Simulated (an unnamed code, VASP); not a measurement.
# Al3SiP2HO12: VASP beside the unnamed code, part 2 of 2

Wanted: the spread between two codes on one cell, functional and k mesh.  The cell is taken from a series of runs on this material, whose earlier steps may have relaxed or scaled it; both programs get it as it stands.

VASP 6.6.1 and the unnamed code.

So far: The starting structure; the unnamed code: relaxation, PBE with D3(BJ).

### 3. VASP: single point, PBE with D3(BJ)

Level of this step: PBE with D3(BJ); plane waves and PAW (P, Si, Al, H, O) (VASP).

The same cell, functional, mesh and smearing now go to VASP, with its own data sets and cutoff.

Lines of VASP's logs that name or quote its potential files are left out.

INCAR

```
SYSTEM = Al3SiP2HO12
PREC = Accurate
ENCUT = 520
EDIFF = 1E-06
NELM = 120
ISMEAR = -1
SIGMA = 0.05
LREAL = Auto
ALGO = Normal
GGA = PE
IVDW = 12
NBANDS = 124
LORBIT = 11
LWAVE = .FALSE.
LCHARG = .FALSE.
ISIF = 2
LASPH = .TRUE.
GGA_COMPAT = .FALSE.
EFERMI = MIDGAP
```

POSCAR

```
Al3SiP2HO12
1.0
    9.0374000000      0.0000000000      0.0000000000
    0.0000000000      9.0374000000      0.0000000000
    0.0000000000      0.0000000000      9.0374000000
P Si Al H O
4 2 6 2 24
Direct
    0.4988960320      0.0010289464      0.7505479452
    0.5003690221      0.9996539934      0.2497369819
    0.0023180339      0.2514120212      0.5052479695
    0.2550690464      0.4982880032      0.9967419833
    0.9973809945      0.7546520017      0.4997250315
    0.7494399938      0.4978750526      0.9995870494
    0.0054530064      0.5000710381      0.7553420231
    0.9945519729      0.4967509461      0.2546059707
    0.4956269502      0.7477510125      0.9970030097
    0.7552850377      0.0015670436      0.5032109899
    0.4988160312      0.2546309779      0.0014070418
    0.2522239803      0.9993659681      0.5009489455
    0.6920200500      0.3165869609      0.9122289597
    0.2154520105      0.7652900170      0.4851139708
    0.3425380087      0.3605939761      0.9985700533
    0.4980869498      0.1363000420      0.8430309602
    0.6555119835      0.3707170204      0.0019670480
    0.4984410339      0.1383890278      0.1627819948
    0.3397320026      0.6351419656      0.9980390378
    0.5069510036      0.8669500077      0.1593520260
    0.6610739815      0.6336630004      0.0023730276
    0.4949249784      0.8696279904      0.8388980238
    0.1336260429      0.8424790316      0.5006350278
    0.3640810410      0.9977829907      0.6600500144
    0.1334700246      0.1560160002      0.4992609600
    0.3666399628      0.0092109456      0.3379550534
    0.8618559541      0.8420619869      0.5034499967
    0.6391479850      0.9965869609      0.3407110452
    0.8566669617      0.1554899639      0.5052769602
    0.6401189501      0.9966649700      0.6608160533
    0.8458760263      0.5017719698      0.1372080466
    0.9978340009      0.6554369620      0.3649630425
    0.1613870140      0.4967040299      0.1342579724
    0.9925820479      0.3432429681      0.3670270210
    0.8421959856      0.5019760108      0.8640729635
    0.0096059707      0.3448129993      0.6359350034
    0.1595180030      0.5018769779      0.8623009936
    0.9949009671      0.6565130458      0.6407990130
```

KPOINTS

```
Automatic mesh
0
Gamma
1 1 1
0 0 0
```

PAW data sets: P, Si, Al, H and O (PBE family, release 64).

Run with:

```
$ mpirun -np 4 vasp_gam
```

Numbers of over 12 decimals in the logs are rounded to 6 here.

Output:

```text
[banner, memory and clock lines left out]
running    4 mpi-ranks, on    1 nodes
[...]
LDA part: xc-table for (Slater+PW92), standard interpolation
 POSCAR, INCAR and KPOINTS ok, starting setup
[...]
entering main loop
       N       E                     dE             d eps       ncg     rms          rms(c)
DAV:   1     0.232114127935E+04    0.23211E+04   -0.10215E+05   256   0.144E+03
DAV:   2     0.837453368773E+01   -0.23128E+04   -0.22111E+04   384   0.356E+02
DAV:   3    -0.308071369175E+03   -0.31645E+03   -0.31493E+03   288   0.148E+02
DAV:   4    -0.316301980644E+03   -0.82306E+01   -0.82077E+01   296   0.268E+01
[...]
DAV:  17    -0.268037537613E+03   -0.11126E-04   -0.71041E-06   272   0.112E-02    0.853E-03
DAV:  18    -0.268037541613E+03   -0.39995E-05   -0.12892E-06   176   0.584E-03    0.447E-03
DAV:  19    -0.268037541769E+03   -0.15674E-06   -0.15337E-06   184   0.494E-03
   1 F= -.27132798E+03 E0= -.27132798E+03  d E =-.376772E-13
```

Parts of OUTCAR (step 3):

```text
 Edisp (eV)   -3.29043

  Total      54.62322    63.39022    34.89491     8.03138     1.62953     0.13906
  in kB     118.56525   137.59489    75.74294    17.43292     3.53707     0.30185
  external pressure =      110.63 kB  Pullay stress =        0.00 kB

 POSITION                                       TOTAL-FORCE (eV/Angst)
 -----------------------------------------------------------------------------------
      4.50872      0.00930      6.78300         3.059581      0.981257     -1.931908
      4.52204      9.03427      2.25697         3.654105      0.732360      0.469956
      0.02095      2.27211      4.56613        -4.204321     -0.568007     -2.197929
      2.30516      4.50323      9.00796        -4.136828     -0.227967      1.565663
      9.01373      6.82009      4.51621        -6.349024     -8.388309      1.638322
      6.77299      4.49950      9.03367         8.477058      8.728715      2.583617
      0.04928      4.51934      6.82633        -2.159653      1.405936     -0.963086
      8.98816      4.48934      2.30098         0.444960      1.471147     -1.029224
      4.47918      6.75773      9.01031         2.432599     -0.033358      0.398480
      6.82581      0.01416      4.54772        -1.223756     -2.030961     -0.673303
      4.50800      2.30120      0.01272        -2.216187     -2.648071      1.346364
      2.27945      9.03167      4.52728         0.810536      2.997136     -0.459767
      6.25406      2.86112      8.24418         0.621859      0.042659     -0.095915
      1.94713      6.91623      4.38417        -1.076820      0.539492      0.163193
[...]
-----------------------------------------------------------------------------------
    total drift:                                0.015592      0.024127      0.000634

  FREE ENERGIE OF THE ION-ELECTRON SYSTEM (eV)
  ---------------------------------------------------
  free  energy   TOTEN  =      -271.3279766138 eV

  energy  without entropy=     -271.3279766138  energy(sigma->0) =     -271.32797661

[... 3 further parts left out ...]
[key lines of the parts left out:]
E-fermi :   0.9910
```

The run ends at a pressure of 11.06 GPa, with forces up to 16 eV/Å.

### 4. Comparison

Known differences besides the PAW data sets themselves: the cutoff is 420 eV in the unnamed code and 520 eV in VASP (PREC = Accurate, projectors in real space). Total energies have different zeros and are not compared.

Forces on 10 of the 38 atoms, picked by the larger force of the two programs (eV/Å; atoms numbered as in POSCAR):

| atom | unnamed code x, y, z | VASP x, y, z |
| --- | --- | --- |
| Si5 | -6.349, -8.451, 1.631 | -6.349, -8.388, 1.638 |
| Si6 | 8.541, 8.767, 2.542 | 8.477, 8.729, 2.584 |
| O17 | -7.959, -13.247, -1.703 | -7.971, -13.190, -1.688 |
| O20 | -0.784, -4.522, -3.884 | -0.812, -4.302, -3.770 |
| O21 | -7.548, 7.919, -0.045 | -7.627, 7.968, -0.050 |
| O22 | -0.260, -5.806, 4.730 | -0.254, -5.529, 4.586 |
| O23 | 12.114, 4.878, -0.423 | 12.088, 4.909, -0.426 |
| O26 | -5.827, -0.678, 4.695 | -5.582, -0.709, 4.575 |
| O27 | -6.455, 6.184, -0.005 | -6.488, 6.254, -0.011 |
| O35 | 4.275, -1.657, -6.424 | 4.334, -1.685, -6.482 |

The forces differ by 86 meV/Å r.m.s., which is 2.4 % of the r.m.s. force of 3.59 eV/Å (both taken over all components).

### 5. Results

- r.m.s. force difference (single point, PBE with D3(BJ)): 2.4 % of the r.m.s. force

What this shows: The r.m.s. force difference is 2.4 % of the r.m.s. force (single point, PBE with D3(BJ)), within the 3 % picked in this series as the mark of a large difference. 1 further run on this material is not shown. How closely two codes agree says nothing of how well the functional describes the real material.

[Lines on the potential files, build, host, timing and source positions are cut from VASP's logs without a mark.]

[Logs are printed without paths, hosts, clocks, repeated set-up lines and the standing remarks that a program may print on its own settings, such as how far it seeks lower states.]

[Hosts, paths, dates, database ids (printed as entryN), source tags and the programs' standing remarks are cut or masked in the printed files.]
